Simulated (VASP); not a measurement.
# LaMg2 (Fd-3m) in VASP: further runs, part 2 of 2

VASP 6.6.1. Earlier steps stand in the parts before.

**3. Single point, r2SCAN**

This run uses another cell than the first one, of 28.99 Å³/atom.

POSCAR

```
LaMg2
1.0
    0.0000000000      4.4303783100      4.4303783100
    4.4303783100      0.0000000000      4.4303783100
    4.4303783100      4.4303783100      0.0000000000
La Mg
2 4
Direct
    0.7500000000      0.7500000000      0.7500000000
    0.5000000000      0.5000000000      0.5000000000
    0.1250000000      0.1250000000      0.1250000000
    0.6250000000      0.1250000000      0.1250000000
    0.1250000000      0.1250000000      0.6250000000
    0.1250000000      0.6250000000      0.1250000000
```

INCAR.step1

```
SYSTEM = LaMg2
PREC = Accurate
ENCUT = 520
ISMEAR = -1
SIGMA = 0.1
LREAL = .FALSE.
LASPH = .TRUE.
NELM = 80
NBANDS = 24
GGA = PE
ALGO = Normal
EDIFF = 1E-4
LWAVE = .TRUE.
LCHARG = .FALSE.
```

INCAR.step2

```
SYSTEM = LaMg2
PREC = Accurate
ENCUT = 520
EDIFF = 1E-6
ISMEAR = -1
SIGMA = 0.1
LREAL = .FALSE.
LASPH = .TRUE.
NELM = 80
ALGO = Normal
ISIF = 2
LWAVE = .FALSE.
LCHARG = .FALSE.
METAGGA = R2SCAN
LMIXTAU = .TRUE.
NBANDS = 24
ISTART = 1
```

KPOINTS

```
Automatic mesh
0
G
  7 7 7
  0 0 0
```

Potentials or basis: VASP PAW PBE potentials, release 64 (La, Mg).

Run with:

```console
> cat potpaw_PBE.64/La/POTCAR potpaw_PBE.64/Mg/POTCAR > POTCAR
> cp INCAR.step1 INCAR
> mpirun -np 1 vasp_std > vasp.out
> cp INCAR.step2 INCAR
> mpirun -np 1 vasp_std > vasp.out
```

OUTCAR:

```text
SYSTEM = LaMg2
   PREC = Accurate
   ENCUT = 520
   EDIFF = 1E-6
   ISMEAR = -1
   LREAL = .FALSE.
   LASPH = .TRUE.
   NELM = 80
   ISIF = 2
   METAGGA = R2SCAN
   ISTART = 1

 ion  position               nearest neighbor table
   1  0.750  0.750  0.750-
   2  0.500  0.500  0.500-
   3  0.125  0.125  0.125-   4 3.13   5 3.13   6 3.13   5 3.13   6 3.13   4 3.13
   4  0.625  0.125  0.125-   3 3.13   5 3.13   6 3.13   3 3.13   5 3.13   6 3.13
   5  0.125  0.125  0.625-   3 3.13   3 3.13   4 3.13   6 3.13   6 3.13   4 3.13
   6  0.125  0.625  0.125-   3 3.13   5 3.13   3 3.13   4 3.13   5 3.13   4 3.13

  LATTYP: Found a face centered cubic cell.
 ALAT       =     8.8607566200

  Lattice vectors:

 A1 = (   0.0000000000,   4.4303783100,   4.4303783100)
 A2 = (   4.4303783100,   0.0000000000,   4.4303783100)
 A3 = (   4.4303783100,   4.4303783100,   0.0000000000)

Analysis of symmetry for initial positions (statically):
=====================================================================
 Subroutine PRICEL returns:
 Original cell was already a primitive cell.

 Routine SETGRP: Setting up the symmetry group for a
 face centered cubic supercell.

 Subroutine GETGRP returns: Found 48 space group operations
 (whereof 24 operations were pure point group operations)
 out of a pool of 48 trial point group operations.

The static configuration has the point symmetry T_d .
 The point group associated with its full space group is O_h .

Analysis of symmetry for dynamics (positions and initial velocities):
=====================================================================
 Subroutine PRICEL returns:
 Original cell was already a primitive cell.

 Routine SETGRP: Setting up the symmetry group for a
 face centered cubic supercell.

 Subroutine GETGRP returns: Found 48 space group operations
 (whereof 24 operations were pure point group operations)
[... 125 lines left out ...]
     AMIX     =   0.40;   BMIX     =  1.00
     AMIX_MAG =   1.60;   BMIX_MAG =  1.00
  volume/ion in A,a.u.               =      28.99       195.61
  Fermi-wavevector in a.u.,A,eV,Ry     =   0.911306  1.722119 11.299359  0.830479
  Thomas-Fermi vector in A             =   2.035570
   LORBIT       =      0    0 simple, 1 ext, 2 COOP (PROOUT), +10 PAW based schemes
   METAGGA = R2SCAN    functional components
   LHFCALC =     F    Hartree Fock is set to
   AEXX    =    0.0000 exact exchange contribution
   IVDW    =     0    specifies the selected vdW correction
   LEPSILON=     F    determine dielectric tensor
   LRPA    =     F    only Hartree local field effects (RPA)
 non-spin polarized calculation
  energy-cutoff  :      520.00
  volume of cell :      173.92
 maximum number of plane-waves:      4711
   NGX = 23   NGY = 23   NGZ = 23

 number of electron      30.0000001 magnetization

 Free energy of the ion-electron system (eV)
  ---------------------------------------------------
  ext. energy  EPLUGINS =         0.00000000
  ---------------------------------------------------
  free energy    TOTEN  =       -77.07010918 eV

  energy without entropy =      -76.89831969  energy(sigma->0) =      -76.98421443

 E-fermi :   4.5818     XC(G=0):  -9.3808

 val. band max:        4.5771453948   @ k =   0.2857   0.1429   0.0000
 cond. band min:       4.5961297787   @ k =   0.4286   0.4286   0.0000
 fundamental gap:      0.0189843838
 Fermi energy:         4.5817838848

 k-point     1 :       0.0000    0.0000    0.0000
  band No.  band energies     occupation
      1     -29.7505      2.00000
      2     -29.6502      2.00000
      3     -13.1071      2.00000
      4     -13.1071      2.00000
      5     -13.1071      2.00000
      6     -12.8152      2.00000
[... 529 lines left out ...]
     23       6.3926      0.00000
     24       6.4675      0.00000

------------------------ aborting loop because EDIFF is reached ----------------------------------------

  FORCE on cell =-STRESS in cart. coord.  units (eV):
  Direction    XX          YY          ZZ          XY          YZ          ZX
  --------------------------------------------------------------------------------------
  -------------------------------------------------------------------------------------
  Total       -0.9590829     -0.9590829     -0.9590829      0.0000000     -0.0000000      0.0000000
  in kB       -8.8351576     -8.8351576     -8.8351576      0.0000000     -0.0000000      0.0000000
  external PRESSURE =      -8.8351576 kB  Pullay stress =       0.0000000 kB

 VOLUME and BASIS-vectors are now :
 -----------------------------------------------------------------------------
  energy-cutoff  :      520.00
  volume of cell :      173.92
      direct lattice vectors                 reciprocal lattice vectors
     0.000000000  4.430378310  4.430378310    -0.112857179  0.112857179  0.112857179
     4.430378310  0.000000000  4.430378310     0.112857179 -0.112857179  0.112857179
     4.430378310  4.430378310  0.000000000     0.112857179  0.112857179 -0.112857179

 POSITION                                       TOTAL-FORCE (eV/Angst)
 -----------------------------------------------------------------------------------
      6.64557      6.64557      6.64557         0.000000      0.000000     -0.000000
      4.43038      4.43038      4.43038        -0.000000     -0.000000      0.000000
      1.10759      1.10759      1.10759         0.000000     -0.000000     -0.000000
      1.10759      3.32278      3.32278         0.000000     -0.000000     -0.000000
      3.32278      3.32278      1.10759         0.000000     -0.000000     -0.000000
      3.32278      1.10759      3.32278         0.000000     -0.000000      0.000000
 -----------------------------------------------------------------------------------
    total drift:                               -0.000000     -0.000000     -0.000000

  FREE ENERGIE OF THE ION-ELECTRON SYSTEM (eV)
  ---------------------------------------------------
  free  energy   TOTEN  =       -77.0701091796 eV

  energy  without entropy=      -76.8983196880  energy(sigma->0) =      -76.98421443
```

OUTCAR.step1:

```text
SYSTEM = LaMg2
   PREC = Accurate
   ENCUT = 520
   ISMEAR = -1
   LREAL = .FALSE.
   LASPH = .TRUE.
[... 770 lines left out ...]
      1.10759      3.32278      3.32278        -0.000000      0.000000      0.000000
      3.32278      3.32278      1.10759        -0.000000      0.000000      0.000000
      3.32278      1.10759      3.32278        -0.000000      0.000000      0.000000
 -----------------------------------------------------------------------------------
    total drift:                               -0.000000     -0.000000     -0.000000

  FREE ENERGIE OF THE ION-ELECTRON SYSTEM (eV)
  ---------------------------------------------------
  free  energy   TOTEN  =       -16.6536018718 eV

  energy  without entropy=      -16.4484608226  energy(sigma->0) =      -16.55103135
```

OSZICAR.step1:

```text
N       E                     dE             d eps       ncg     rms          rms(c)
DAV:   1     0.306982286022E+03    0.30698E+03   -0.10082E+04   960   0.135E+03
DAV:   2     0.442309776751E+02   -0.26275E+03   -0.25572E+03  1408   0.260E+02
DAV:   3    -0.128512873977E+02   -0.57082E+02   -0.55404E+02  1472   0.141E+02
DAV:   4    -0.165352533973E+02   -0.36840E+01   -0.34980E+01  1920   0.345E+01
DAV:   5    -0.168862606652E+02   -0.35101E+00   -0.33099E+00  1616   0.104E+01    0.350E+00
DAV:   6    -0.166507867892E+02    0.23547E+00   -0.19643E+00  1912   0.745E+00    0.186E+00
DAV:   7    -0.166481304307E+02    0.26564E-02   -0.10604E-01  1616   0.217E+00    0.115E+00
DAV:   8    -0.166530282542E+02   -0.48978E-02   -0.94489E-02  1768   0.217E+00    0.250E-01
DAV:   9    -0.166534278376E+02   -0.39958E-03   -0.58558E-03  1608   0.612E-01    0.125E-01
DAV:  10    -0.166536020213E+02   -0.17418E-03   -0.11997E-03  1776   0.283E-01    0.413E-02
DAV:  11    -0.166536018718E+02    0.14947E-06   -0.76788E-05   960   0.578E-02
   1 F= -.16653602E+02 E0= -.16551031E+02  d E =-.205141E+00
```

Run time: 16 min. Hardware: 1 thread of Oxide Virtual Turin-like, shared host; peak memory 0.38 GiB.

Results:

| Property | Result |
| --- | --- |
| Free energy | -77.0701 eV |
| Pressure | -0.9 GPa |
| Band gap on the k mesh | zero (bands 15 and 16 overlap by 0.95 eV) |

Caveat: the PAW data sets were made with another functional, which shifts forces and pressure a little; spin-orbit coupling is left out, which moves the levels of the heavy elements.
